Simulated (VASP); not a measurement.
# Si (I4_1/amd) in VASP: a series of runs, part 2 of 2

VASP 6.6.1. The steps go on from the part before.

## Step 5: Single point, PBE

INCAR reads:

```
PREC = Accurate
ENCUT = 520
EDIFF = 1E-6
ISMEAR = 0
SIGMA = 0.019000000000000003
LREAL = F
LASPH = T
NELM = 80
ALGO = Normal
ISIF = 2
LWAVE = F
LCHARG = T
GGA = PE
LELF = T
LVHAR = T
NBANDS = 11
```

KPOINTS reads:

```
regular mesh
0
Gamma
  11 11 11
```

POSCAR reads:

```
Si
1.0
   -2.3713723045      2.3713723045      1.3292653899
    2.3713723045     -2.3713723045      1.3292653899
    2.3713723045      2.3713723045     -1.3292653899
Si
2
Direct
    0.5000000000      0.5000000000      0.0000000000
    0.2500000000      0.7500000000      0.5000000000
```

Potentials or basis: VASP PAW PBE potentials, release 64 (Si).

Launch:

```sh
> cat potpaw_PBE.64/Si/POTCAR > POTCAR
> mpirun -np 1 vasp_std > vasp.out
```

OUTCAR:

```text
PREC = Accurate
   ENCUT = 520
   EDIFF = 1E-6
   ISMEAR = 0
   LREAL = F
   LASPH = T
   NELM = 80
   ISIF = 2
   GGA = PE

 ion  position               nearest neighbor table
   1  0.500  0.500  0.000-   2 2.46   2 2.46   2 2.46   2 2.46   2 3.10   2 3.10   2 3.10   2 3.10

   2  0.250  0.750  0.500-   1 2.46   1 2.46   1 2.46   1 2.46   1 3.10   1 3.10   1 3.10   1 3.10

  LATTYP: Found a body centered tetragonal cell.
 ALAT       =     4.7427446090
 C/A-ratio  =     0.5605468983

  Lattice vectors:

 A1 = (  -2.3713723045,   2.3713723045,   1.3292653899)
 A2 = (   2.3713723045,  -2.3713723045,   1.3292653899)
 A3 = (   2.3713723045,   2.3713723045,  -1.3292653899)

Analysis of symmetry for initial positions (statically):
=====================================================================
 Subroutine PRICEL returns:
 Original cell was already a primitive cell.

 Routine SETGRP: Setting up the symmetry group for a
 body centered tetragonal supercell.

 Subroutine GETGRP returns: Found 16 space group operations
 (whereof  8 operations were pure point group operations)
 out of a pool of 16 trial point group operations.

[... 168 lines left out ...]
 fundamental gap:      0.0024887675
 Fermi energy:         9.4134398557

 k-point     1 :       0.0000    0.0000    0.0000
  band No.  band energies     occupation
      1      -4.5098      2.00000
      2       6.9506      2.00000
      3       6.9506      2.00000
      4       7.6552      2.00000
      5      10.9513      0.00000
      6      16.9164      0.00000
      7      18.5321      0.00000
      8      18.5435      0.00000
      9      18.5435      0.00000
     10      19.6547      0.00000
     11      20.1250      0.00000
[... 309 lines left out ...]
 k-point    24 :      -0.1818    0.1818    0.0000
  band No.  band energies     occupation
      1      -4.0875      2.00000
      2       3.7586      2.00000
      3       7.3308      2.00000
      4       9.3525      1.99999
      5      13.4890      0.00000
      6      14.3827      0.00000
      7      16.6321      0.00000
      8      18.1181      0.00000
      9      18.6845      0.00000
     10      19.5127      0.00000
     11      20.9700      0.00000

 [... further k-points ...]
[... 5 lines left out ...]
  --------------------------------------------------------------------------------------
  -------------------------------------------------------------------------------------
  Total        0.6781323      0.6781323      0.4099907      0.0000000      0.0000000      0.0000000
  in kB       36.3373986     36.3373986     21.9691575      0.0000000      0.0000000      0.0000000
  external PRESSURE =      31.5479849 kB  Pullay stress =       0.0000000 kB

 VOLUME and BASIS-vectors are now :
 -----------------------------------------------------------------------------
  energy-cutoff  :      520.00
  volume of cell :       29.90
      direct lattice vectors                 reciprocal lattice vectors
    -2.371372304  2.371372304  1.329265390     0.000000000  0.210848376  0.376147610
     2.371372304 -2.371372304  1.329265390     0.210848376  0.000000000  0.376147610
     2.371372304  2.371372304 -1.329265390     0.210848376  0.210848376  0.000000000

 POSITION                                       TOTAL-FORCE (eV/Angst)
 -----------------------------------------------------------------------------------
      0.00000      0.00000      1.32927        -0.000000     -0.000000      0.000000
      2.37137     -0.00000      0.66463         0.000000      0.000000     -0.000000
 -----------------------------------------------------------------------------------
    total drift:                                0.000000      0.000000      0.000000

  FREE ENERGIE OF THE ION-ELECTRON SYSTEM (eV)
  ---------------------------------------------------
  free  energy   TOTEN  =       -10.2460280688 eV

  energy  without entropy=      -10.2457537760  energy(sigma->0) =      -10.24589092
```

OSZICAR:

```text
N       E                     dE             d eps       ncg     rms          rms(c)
DAV:   1     0.586861712285E+01    0.58686E+01   -0.34362E+03  2772   0.612E+02
DAV:   2    -0.982889577135E+01   -0.15698E+02   -0.15107E+02  3613   0.855E+01
DAV:   3    -0.102612339472E+02   -0.43234E+00   -0.42850E+00  3631   0.116E+01
DAV:   4    -0.102630923399E+02   -0.18584E-02   -0.18582E-02  3339   0.944E-01
DAV:   5    -0.102631004689E+02   -0.81290E-05   -0.81300E-05  3480   0.563E-02    0.423E+00
DAV:   6    -0.102527170575E+02    0.10383E-01   -0.41985E-03  3251   0.329E-01    0.246E+00
DAV:   7    -0.102460336581E+02    0.66834E-02   -0.98381E-03  3066   0.534E-01    0.218E-01
DAV:   8    -0.102460421613E+02   -0.85033E-05   -0.66849E-04  3306   0.149E-01    0.691E-02
DAV:   9    -0.102460284266E+02    0.13735E-04   -0.29947E-05  3424   0.296E-02    0.260E-02
DAV:  10    -0.102460280688E+02    0.35783E-06   -0.24737E-06  3237   0.987E-03
   1 F= -.10246028E+02 E0= -.10245891E+02  d E =-.274293E-03
```

stdout:

```text
POSCAR found type information on POSCAR Si
 POSCAR found :  1 types and       2 ions
 scaLAPACK will be used
 LDA part: xc-table for (Slater+PW92), standard interpolation
 POSCAR, INCAR and KPOINTS ok, starting setup
 FFT: planning ... GRIDC
 FFT: planning ... GRID_SOFT
 FFT: planning ... GRID
 WAVECAR not read
 entering main loop
```

It took 51 s on 1 thread of Intel Xeon Platinum 8375C at 2.90GHz (Ice Lake), shared host; peak memory 0.16 GiB.

What came out:

| Quantity | Value |
| --- | --- |
| Free energy | -10.2460 eV |
| Pressure | 3.2 GPa |
| Band gap on the k mesh | zero (band 4 reaches 11.76 eV, above the bottom of band 5 at 5.74 eV) |

Stress tensor (GPa, compression positive):
```
3.63 0.00 0.00
0.00 3.63 0.00
0.00 0.00 2.20
```

Levels at points of the mesh, in eV from the Fermi level:
| k point | band 1 | band 2 | band 3 | band 4 | band 5 | band 6 | band 7 | band 8 | band 9 |
| --- | --- | --- | --- | --- | --- | --- | --- | --- | --- |
| (0.00, 0.00, 0.00) | -13.92 | -2.46 | -2.46 | -1.76 | 1.54 | 7.50 | 9.12 | 9.13 | 9.13 |

## Step 6: Single point, BLYP

This run uses another cell than the first one, of 16.71 Å³/atom, 1.118 times its volume.

INCAR reads:

```
AGGAC = 1.0
AGGAX = 1.0
ALDAC = 0.0
ALDAX = 1.0
ALGO = Normal
EDIFF = 1E-6
ENCUT = 520
GGA = B5
ISIF = 2
ISMEAR = -1
LASPH = True
LCHARG = False
LREAL = False
LWAVE = False
NBANDS = 11
NELM = 60
PREC = Accurate
SIGMA = 0.05
```

KPOINTS reads:

```
k-points
0
Gamma
  11 11 11
```

POSCAR reads:

```
Si
1.0
   -2.4132867217      2.4132867217      1.4349365101
    2.4132867217     -2.4132867217      1.4349365101
    2.4132867217      2.4132867217     -1.4349365101
Si
2
Direct
    0.5000000000      0.5000000000      0.0000000000
    0.2500000000      0.7500000000      0.5000000000
```

Potentials or basis: VASP PAW PBE potentials, release 64 (Si).

Launch:

```sh
> cat potpaw_PBE.64/Si/POTCAR > POTCAR
> mpirun -np 1 vasp_std > vasp.out
```

OUTCAR:

```text
EDIFF = 1E-6
   ENCUT = 520
   GGA = B5
   ISIF = 2
   ISMEAR = -1
   LASPH = True
   LREAL = False
   NELM = 60
   PREC = Accurate

 ion  position               nearest neighbor table
   1  0.500  0.500  0.000-   2 2.52   2 2.52   2 2.52   2 2.52
   2  0.250  0.750  0.500-   1 2.52   1 2.52   1 2.52   1 2.52

  LATTYP: Found a body centered tetragonal cell.
 ALAT       =     4.8265734434
 C/A-ratio  =     0.5945984359

  Lattice vectors:

 A1 = (  -2.4132867217,   2.4132867217,   1.4349365101)
[... 514 lines left out ...]
      6      13.2048      0.00000
      7      15.1328      0.00000
      8      15.6846      0.00000
      9      16.3390      0.00000
     10      17.6084      0.00000
     11      18.5626      0.00000

 [... further k-points ...]
[... 5 lines left out ...]
  --------------------------------------------------------------------------------------
  -------------------------------------------------------------------------------------
  Total        0.0566191      0.0566191      0.0526738      0.0000000      0.0000000      0.0000000
  in kB        2.7137093      2.7137093      2.5246101      0.0000000      0.0000000      0.0000000
  external PRESSURE =       2.6506763 kB  Pullay stress =       0.0000000 kB

 VOLUME and BASIS-vectors are now :
 -----------------------------------------------------------------------------
  energy-cutoff  :      520.00
  volume of cell :       33.43
      direct lattice vectors                 reciprocal lattice vectors
    -2.413286722  2.413286722  1.434936510     0.000000000  0.207186322  0.348447472
     2.413286722 -2.413286722  1.434936510     0.207186322  0.000000000  0.348447472
     2.413286722  2.413286722 -1.434936510     0.207186322  0.207186322  0.000000000

 POSITION                                       TOTAL-FORCE (eV/Angst)
 -----------------------------------------------------------------------------------
      0.00000      0.00000      1.43494        -0.000000      0.000000     -0.000000
      2.41329      0.00000      0.71747         0.000000     -0.000000      0.000000
 -----------------------------------------------------------------------------------
    total drift:                                0.000000      0.000000      0.000000

  FREE ENERGIE OF THE ION-ELECTRON SYSTEM (eV)
  ---------------------------------------------------
  free  energy   TOTEN  =        -8.2890060301 eV

  energy  without entropy=       -8.2820672827  energy(sigma->0) =       -8.28553666
```

Run time: 57 s. Hardware: 1 thread of Intel Xeon Platinum 8375C at 2.90GHz (Ice Lake), shared host; peak memory 0.17 GiB.

What came out:

| Item | Value |
| --- | --- |
| Free energy | -8.2890 eV |
| Pressure | 0.3 GPa |
| Band gap on the k mesh | zero (band 4 reaches 10.99 eV, above the bottom of band 5 at 5.33 eV) |

Caveat: the PAW data sets were made with another functional, which shifts forces and pressure a little.

## Step 7: The runs side by side

```csv
level,cell,smearing,gap on the mesh (eV),pressure (GPa)
PBE,"a = 3.607 Å, angles 97.8, 97.8, 136.8°, 2 atoms",gaussian 0.016 eV,none,3.2
PBE,"a = 3.607 Å, angles 97.8, 97.8, 136.8°, 2 atoms",gaussian 0.017 eV,none,3.2
PBE,"a = 3.607 Å, angles 97.8, 97.8, 136.8°, 2 atoms",gaussian 0.018 eV,none,3.2
PBE,"a = 3.607 Å, angles 97.8, 97.8, 136.8°, 2 atoms",gaussian 0.019 eV,none,3.2
BLYP,"a = 3.702 Å, angles 98.6, 98.6, 134.4°, 2 atoms",fermi-dirac 0.05 eV,none,0.3
```

Alike in all rows: task single point; potentials or basis VASP PAW PBE potentials, release 64 (Si); no spin polarisation; k mesh 11 × 11 × 11; cutoff (eV) 520.

Every run on the cell as given and a fine mesh finds a metal.

Caveats: the PAW data sets were made with another functional, which shifts forces and pressure a little (some runs).

Absolute energies hang on the potentials; compare differences alone.
